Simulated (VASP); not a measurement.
# CdSe (Cadmoselite): structure and properties in VASP, part 4 of 7

How well does LDA reproduce what experiment finds for CdSe (Cadmoselite)? The cell is relaxed first, and properties follow on it. The start is a cell from a database of measured crystal structures.

VASP 6.6.1, plane waves and PAW; the level of theory is named at each step.

So far, gap on the k-mesh (eV): step 2 (relaxing cell and atoms (LDA)) 0.487; step 3 (second relaxation) 0.490; step 6 (density of states (LDA)) 0.491. The relaxed cell has a = 4.250, c = 6.942 Å (conventional setting).

The database entry behind the starting cell differs from later determinations by our own check (inner coordinate of an old entry), so it need not match the best structure at ambient conditions.

## Step 7: Vibrations at Γ (LDA)

Level of this step: LDA; plane waves and PAW (Cd, Se) (VASP).

Zone-centre modes test whether the atoms sit at a minimum within this cell. IBRION = 8 takes the force constants from linear response, which needs tightly converged orbitals.

INCAR reads:

```
SYSTEM = CdSe
PREC = Accurate
ENCUT = 400
EDIFF = 1E-08
NELM = 100
ISMEAR = 0
SIGMA = 0.05
LREAL = .FALSE.
ALGO = Normal
GGA = CA
NBANDS = 24
LORBIT = 11
LWAVE = .FALSE.
LCHARG = .FALSE.
KPAR = 4
IBRION = 8
ISIF = 2
```

POSCAR reads:

```
CdSe
1.0
    4.2498100725      0.0000000000      0.0000000000
   -2.1249050362      3.6804434841      0.0000000000
    0.0000000000      0.0000000000      6.9423871067
Cd Se
2 2
Direct
    0.3333333333      0.6666666667      0.0048321172
    0.6666666667      0.3333333333      0.5048321172
    0.3333333333      0.6666666667      0.3801678828
    0.6666666667      0.3333333333      0.8801678828
```

KPOINTS reads:

```
Automatic mesh
0
Gamma
6 6 4
0 0 0
```

Potentials, in the order of the species: Cd and Se (LDA family, release 64).

Started as:

```
mpirun -np 4 vasp_std
```

What it wrote:

```text
[... set-up lines as in an earlier step ...]
 entering main loop
       N       E                     dE             d eps       ncg     rms          rms(c)
[... 1 cycle as in an earlier step ...]
DAV:   2    -0.419127781218E+01   -0.21339E+03   -0.20778E+03  1168   0.306E+02
DAV:   3    -0.141875476721E+02   -0.99963E+01   -0.99702E+01  1248   0.682E+01
DAV:   4    -0.142551001262E+02   -0.67552E-01   -0.67547E-01  1096   0.536E+00
[... 5 cycles as in an earlier step ...]
DAV:  10    -0.135083933654E+02    0.10928E-03   -0.66700E-04  1264   0.317E-01    0.459E-02
[... 1 cycle as in an earlier step ...]
DAV:  12    -0.135084055849E+02    0.15616E-05   -0.27905E-05  1224   0.619E-02    0.879E-03
DAV:  13    -0.135084049526E+02    0.63236E-06   -0.42231E-06  1104   0.255E-02    0.783E-04
DAV:  14    -0.135084049840E+02   -0.31409E-07   -0.33096E-07  1192   0.341E-03    0.580E-04
DAV:  15    -0.135084049762E+02    0.77375E-08   -0.80157E-08  1192   0.314E-03
   1 F= -.13508405E+02 E0= -.13508405E+02  d E =-.727824E-13
 Linear response reoptimize wavefunctions to high precision
DAV:   1    -0.135084049758E+02    0.45702E-09   -0.45313E-09   936   0.579E-04
DAV:   2    -0.135084049757E+02    0.58208E-10   -0.17645E-10   648   0.875E-05
 Linear response DOF=           4
 Linear response progress:
  Degree of freedom:   1/  4
       N       E                     dE             d eps       ncg     rms          rms(c)
RMM:   1    -0.431955943064E+00   -0.43196E+00   -0.21962E-01  6267   0.289E+00
RMM:   2    -0.431515824212E+00    0.44012E-03   -0.21560E-03  5500   0.306E-01    0.123E-01
RMM:   3    -0.431179312088E+00    0.33651E-03   -0.29410E-05  6104   0.378E-02    0.721E-02
RMM:   4    -0.430787408930E+00    0.39190E-03   -0.18319E-05  6053   0.299E-02    0.548E-03
RMM:   5    -0.430796412679E+00   -0.90037E-05   -0.20180E-07  6400   0.311E-03    0.216E-03
RMM:   6    -0.430819472307E+00   -0.23060E-04   -0.92252E-07  6279   0.158E-03    0.413E-04
RMM:   7    -0.430820868445E+00   -0.13961E-05   -0.11367E-07  6408   0.442E-04    0.796E-05
RMM:   8    -0.430821393761E+00   -0.52532E-06   -0.16829E-07  6504   0.788E-05    0.408E-05
RMM:   9    -0.430821185225E+00    0.20854E-06   -0.20696E-08  6325   0.462E-05    0.599E-06
RMM:  10    -0.430821208583E+00   -0.23359E-07   -0.54431E-09  6384   0.918E-06    0.256E-06
RMM:  11    -0.430821196998E+00    0.11585E-07   -0.37225E-09  5385   0.278E-06    0.512E-07
RMM:  12    -0.430821187788E+00    0.92105E-08   -0.36374E-10  3360   0.115E-06    0.213E-07
 first order change of Fermi-energy  -0.13314E-03
 force on displaced ion       1 direction 1 :  -5.371   0.000  -0.000
 Linear response progress:
  Degree of freedom:   2/  4
       N       E                     dE             d eps       ncg     rms          rms(c)
RMM:   1    -0.442186442138E+00   -0.44219E+00   -0.21987E-01  1977   0.290E+00
RMM:   2    -0.441343465747E+00    0.84298E-03   -0.23563E-03  1755   0.315E-01    0.126E-01
RMM:   3    -0.440895143916E+00    0.44832E-03   -0.11621E-04  1923   0.474E-02    0.735E-02
RMM:   4    -0.440440590217E+00    0.45455E-03   -0.12961E-04  1772   0.426E-02    0.143E-02
RMM:   5    -0.440384725416E+00    0.55865E-04   -0.23654E-05  1959   0.149E-02    0.489E-03
RMM:   6    -0.440409456701E+00   -0.24731E-04   -0.19110E-06  1773   0.377E-03    0.169E-03
RMM:   7    -0.440414855190E+00   -0.53985E-05   -0.36064E-07  1989   0.147E-03    0.399E-04
RMM:   8    -0.440415663995E+00   -0.80881E-06   -0.62748E-08  2009   0.335E-04    0.161E-04
RMM:   9    -0.440415125136E+00    0.53886E-06   -0.34054E-08  2001   0.163E-04    0.444E-05
RMM:  10    -0.440414963025E+00    0.16211E-06   -0.24954E-08  2009   0.425E-05    0.103E-05
RMM:  11    -0.440415001403E+00   -0.38377E-07    0.10496E-08  1994   0.170E-05    0.405E-06
RMM:  12    -0.440414971385E+00    0.30017E-07    0.10651E-10  1773   0.590E-06    0.148E-06
RMM:  13    -0.440414999513E+00   -0.28128E-07    0.59897E-09  1504   0.189E-06    0.509E-07
RMM:  14    -0.440415001188E+00   -0.16752E-08    0.18994E-09   968   0.104E-06    0.136E-07
 first order change of Fermi-energy  -0.86446E-01
 force on displaced ion       1 direction 3 :   0.000   0.000  -6.699
 Linear response progress:
  Degree of freedom:   3/  4
       N       E                     dE             d eps       ncg     rms          rms(c)
RMM:   1    -0.840058511919E-01   -0.84006E-01    0.10058E-01  9048   0.120E+00
RMM:   2    -0.843071869309E-01   -0.30134E-03   -0.19306E-03  5646   0.253E-01    0.132E-01
RMM:   3    -0.844206002912E-01   -0.11341E-03   -0.93357E-05  6116   0.466E-02    0.729E-02
RMM:   4    -0.846408625967E-01   -0.22026E-03   -0.63097E-05  6133   0.369E-02    0.881E-03
RMM:   5    -0.846374348700E-01    0.34277E-05   -0.38022E-06  6296   0.746E-03    0.282E-03
RMM:   6    -0.846340177656E-01    0.34171E-05   -0.16670E-07  6326   0.954E-04    0.161E-03
RMM:   7    -0.846343209145E-01   -0.30315E-06    0.16261E-07  6203   0.717E-04    0.254E-04
RMM:   8    -0.846338709084E-01    0.45001E-06   -0.54123E-08  6441   0.157E-04    0.527E-05
RMM:   9    -0.846336761188E-01    0.19479E-06   -0.99237E-08  6267   0.569E-05    0.935E-06
RMM:  10    -0.846337273657E-01   -0.51247E-07   -0.23448E-08  6323   0.127E-05    0.573E-06
RMM:  11    -0.846337727361E-01   -0.45370E-07    0.11264E-09  6156   0.802E-06    0.161E-06
RMM:  12    -0.846337684454E-01    0.42907E-08    0.67779E-09  4260   0.181E-06    0.105E-06
 first order change of Fermi-energy   0.48825E-04
 force on displaced ion       3 direction 1 :  -5.982  -0.000   0.000
 Linear response progress:
  Degree of freedom:   4/  4
       N       E                     dE             d eps       ncg     rms          rms(c)
RMM:   1    -0.981642486638E-01   -0.98164E-01    0.10274E-01  2934   0.121E+00
RMM:   2    -0.976396424541E-01    0.52461E-03   -0.16562E-03  1779   0.280E-01    0.167E-01
RMM:   3    -0.977209139286E-01   -0.81271E-04   -0.13884E-04  1900   0.512E-02    0.946E-02
RMM:   4    -0.978607227194E-01   -0.13981E-03   -0.68116E-05  1906   0.375E-02    0.159E-02
RMM:   5    -0.978514801258E-01    0.92426E-05    0.95562E-07  1931   0.918E-03    0.352E-03
RMM:   6    -0.978456085743E-01    0.58716E-05    0.49706E-07  1953   0.202E-03    0.121E-03
RMM:   7    -0.978462975815E-01   -0.68901E-06   -0.62312E-07  1991   0.649E-04    0.214E-04
RMM:   8    -0.978459288565E-01    0.36873E-06   -0.23048E-07  2005   0.128E-04    0.664E-05
RMM:   9    -0.978459432540E-01   -0.14398E-07   -0.89018E-08  2015   0.655E-05    0.187E-05
RMM:  10    -0.978459380408E-01    0.52132E-08   -0.38749E-10  2027   0.184E-05    0.352E-06
 first order change of Fermi-energy   0.86377E-01
 force on displaced ion       3 direction 3 :   0.000  -0.000  -7.647
 Linear response finished
```

Elapsed: 64 s, on 4 MPI ranks of Intel Xeon 6975P-C (Granite Rapids), shared host; peak memory 1.9 GiB.

OUTCAR, selected parts (step 7):

```text
   NELECT =      36.0000    total number of electrons

  Total        0.0172438      0.0172438      0.0195022      0.0000000      0.0000000      0.0000000
  in kB        0.2544278      0.2544278      0.2877500      0.0000000      0.0000000      0.0000000
  external PRESSURE =       0.2655352 kB  Pullay stress =       0.0000000 kB

 POSITION                                       TOTAL-FORCE (eV/Angst)
 -----------------------------------------------------------------------------------
     -0.00000      2.45363      0.03355         0.000000     -0.000000     -0.000339
      2.12491      1.22681      3.50474        -0.000000      0.000000     -0.000339
     -0.00000      2.45363      2.63927         0.000000     -0.000000      0.000339
      2.12491      1.22681      6.11047        -0.000000      0.000000      0.000339
 -----------------------------------------------------------------------------------
    total drift:                                0.000000      0.000000      0.000281

 Eigenvectors and eigenvalues of the dynamical matrix
 ----------------------------------------------------

   1 f  =    5.833082 THz    36.650337 2PiTHz  194.570680 cm-1    24.123679 meV
             X         Y         Z           dx          dy          dz
     -0.000000  2.453629  0.033546     0.000000   -0.000000    0.282469
      2.124905  1.226814  3.504740    -0.000000    0.000000   -0.282469
     -0.000000  2.453629  2.639273     0.000000   -0.000000   -0.648237
      2.124905  1.226814  6.110466    -0.000000    0.000000    0.648237

   2 f  =    5.499801 THz    34.556271 2PiTHz  183.453628 cm-1    22.745341 meV
             X         Y         Z           dx          dy          dz
     -0.000000  2.453629  0.033546    -0.150194   -0.393793   -0.000000
      2.124905  1.226814  3.504740     0.150194    0.393793   -0.000000
     -0.000000  2.453629  2.639273    -0.202335   -0.530499   -0.000000
      2.124905  1.226814  6.110466     0.202335    0.530499    0.000000

   3 f  =    5.499801 THz    34.556271 2PiTHz  183.453628 cm-1    22.745341 meV
             X         Y         Z           dx          dy          dz
     -0.000000  2.453629  0.033546    -0.393793    0.150194    0.000000
      2.124905  1.226814  3.504740     0.393793   -0.150194    0.000000
     -0.000000  2.453629  2.639273    -0.530499    0.202335   -0.000000
      2.124905  1.226814  6.110466     0.530499   -0.202335    0.000000

   4 f  =    5.406591 THz    33.970614 2PiTHz  180.344468 cm-1    22.359854 meV
             X         Y         Z           dx          dy          dz
     -0.000000  2.453629  0.033546     0.161624    0.423757    0.000000
      2.124905  1.226814  3.504740     0.161624    0.423757    0.000000
     -0.000000  2.453629  2.639273    -0.193330   -0.506884   -0.000000
      2.124905  1.226814  6.110466    -0.193330   -0.506884   -0.000000

   5 f  =    5.406591 THz    33.970614 2PiTHz  180.344468 cm-1    22.359854 meV
             X         Y         Z           dx          dy          dz
     -0.000000  2.453629  0.033546     0.423757   -0.161624    0.000000
      2.124905  1.226814  3.504740     0.423757   -0.161624    0.000000
     -0.000000  2.453629  2.639273    -0.506884    0.193330   -0.000000
      2.124905  1.226814  6.110466    -0.506884    0.193330   -0.000000

   6 f  =    5.298791 THz    33.293286 2PiTHz  176.748645 cm-1    21.914029 meV
             X         Y         Z           dx          dy          dz
     -0.000000  2.453629  0.033546    -0.000000   -0.000000    0.455058
      2.124905  1.226814  3.504740    -0.000000   -0.000000    0.455058
     -0.000000  2.453629  2.639273     0.000000    0.000000   -0.541223
      2.124905  1.226814  6.110466     0.000000    0.000000   -0.541223

   7 f  =    3.789787 THz    23.811937 2PiTHz  126.413701 cm-1    15.673294 meV
             X         Y         Z           dx          dy          dz
     -0.000000  2.453629  0.033546    -0.000000    0.000000    0.648237
      2.124905  1.226814  3.504740     0.000000    0.000000   -0.648237
     -0.000000  2.453629  2.639273    -0.000000   -0.000000    0.282469
      2.124905  1.226814  6.110466     0.000000   -0.000000   -0.282469

   8 f  =    0.952250 THz     5.983165 2PiTHz   31.763650 cm-1     3.938189 meV
             X         Y         Z           dx          dy          dz
     -0.000000  2.453629  0.033546     0.202295    0.530514   -0.000000
      2.124905  1.226814  3.504740    -0.202295   -0.530514   -0.000000
     -0.000000  2.453629  2.639273    -0.150165   -0.393804   -0.000000
      2.124905  1.226814  6.110466     0.150165    0.393804   -0.000000

   9 f  =    0.952250 THz     5.983165 2PiTHz   31.763650 cm-1     3.938189 meV
             X         Y         Z           dx          dy          dz
     -0.000000  2.453629  0.033546     0.530514   -0.202295   -0.000000
      2.124905  1.226814  3.504740    -0.530514    0.202295   -0.000000
     -0.000000  2.453629  2.639273    -0.393804    0.150165   -0.000000
      2.124905  1.226814  6.110466     0.393804   -0.150165   -0.000000

  10 f/i=    0.006685 THz     0.042001 2PiTHz    0.222978 cm-1     0.027646 meV
             X         Y         Z           dx          dy          dz
     -0.000000  2.453629  0.033546    -0.446865    0.307602    0.000000
      2.124905  1.226814  3.504740    -0.446865    0.307602    0.000000
     -0.000000  2.453629  2.639273    -0.373581    0.257157    0.000000
      2.124905  1.226814  6.110466    -0.373581    0.257157    0.000000

  11 f/i=    0.006685 THz     0.042001 2PiTHz    0.222978 cm-1     0.027646 meV
             X         Y         Z           dx          dy          dz
     -0.000000  2.453629  0.033546    -0.307602   -0.446865    0.000000
      2.124905  1.226814  3.504740    -0.307602   -0.446865    0.000000
     -0.000000  2.453629  2.639273    -0.257157   -0.373581    0.000000
      2.124905  1.226814  6.110466    -0.257157   -0.373581    0.000000

  12 f/i=    0.008355 THz     0.052498 2PiTHz    0.278703 cm-1     0.034555 meV
             X         Y         Z           dx          dy          dz
     -0.000000  2.453629  0.033546    -0.000000   -0.000000   -0.541223
      2.124905  1.226814  3.504740    -0.000000   -0.000000   -0.541223
     -0.000000  2.453629  2.639273    -0.000000   -0.000000   -0.455058
      2.124905  1.226814  6.110466    -0.000000   -0.000000   -0.455058

 ELASTIC MODULI CONTR FROM IONIC RELAXATION (kBar)
 Direction    XX          YY          ZZ          XY          YZ          ZX
 --------------------------------------------------------------------------------
 XX        -333.0489    130.7896    193.7257     -0.0000     -0.0000     -0.0000
 YY         130.7896   -333.0489    193.7257     -0.0000     -0.0000      0.0000
 ZZ         193.7257    193.7257   -371.1040      0.0000      0.0000     -0.0000
 XY          -0.0000     -0.0000      0.0000   -231.9192      0.0000      0.0000
 YZ           0.0000      0.0000      0.0000      0.0000    -94.1230     -0.0000
 ZX           0.0000     -0.0000     -0.0000     -0.0000     -0.0000   -100.7866
 --------------------------------------------------------------------------------

[... 10 parts as in an earlier step ...]

[... 1 further part left out ...]
```

Energies printed during the response cycles are not total energies of the cell.

This step gave:

| Property | Result |
| --- | --- |
| bands | 24 |
| irreducible k-points | 21 |
| pressure of the cell | 0.02655 GPa |
| largest force of the cell | 3.39e-4 eV/Å |
| Fermi energy | 1.355 eV |
| gap on the k-mesh | 0.4901 eV |
| least direct gap on the k-mesh | 0.4901 eV |

Transverse limit, no LO-TO splitting. The modes at Γ (shares of kinetic energy by element, %):

```tsv
mode	frequency (cm⁻¹)	symmetry	Cd %	Se %
1	-0.3	acoustic	59	41
2	-0.2	acoustic	59	41
3	-0.2	acoustic	59	41
4	31.8	E2	64	36
5	31.8	E2	64	36
6	126.4	B	84	16
7	176.7	A1	41	59
8	180.3	E1	41	59
9	180.3	E1	41	59
10	183.5	E2	36	64
11	183.5	E2	36	64
12	194.6	B	16	84
```

Displacements in mode 5 (31.8 cm⁻¹), the largest set to 1:
```
Cd1  0.38  1.00  0.00
Cd2 -0.38 -1.00  0.00
Se3 -0.34 -0.89  0.00
Se4  0.34  0.89  0.00
```

Displacements in mode 12 (194.6 cm⁻¹), the largest set to 1:
```
Cd1  0.00  0.00  0.37
Cd2  0.00  0.00 -0.37
Se3  0.00  0.00 -1.00
Se4  0.00  0.00  1.00
```

The three acoustic modes lie within 0.3 cm⁻¹ of zero, and all others are real. By the characters of their eigenvectors the optical modes sort into (cm⁻¹) Raman active: E2 32, A1 177, E1 180, E2 183; infrared active: A1 177, E1 180; silent: B 126, B 195. B labels carry no number here, since it depends on the setting of the axes.

[end of part 4 of 7]

[Lines on the potential files, build, host, timing and source positions are cut from VASP's logs without a mark.]

[Logs are printed without paths, hosts, clocks, repeated set-up lines and the standing remarks that a program may print on its own settings, such as how far it seeks lower states.]

[Hosts, paths, dates, database ids (printed as entryN), source tags and the programs' standing remarks are cut or masked in the printed files.]

[A measured line is paired with the nearest computed mode of its activity, which favours agreement.]

[In band tables of VASP the shares of atoms and orbitals are scaled to a sum of 1 inside the atoms' spheres.]
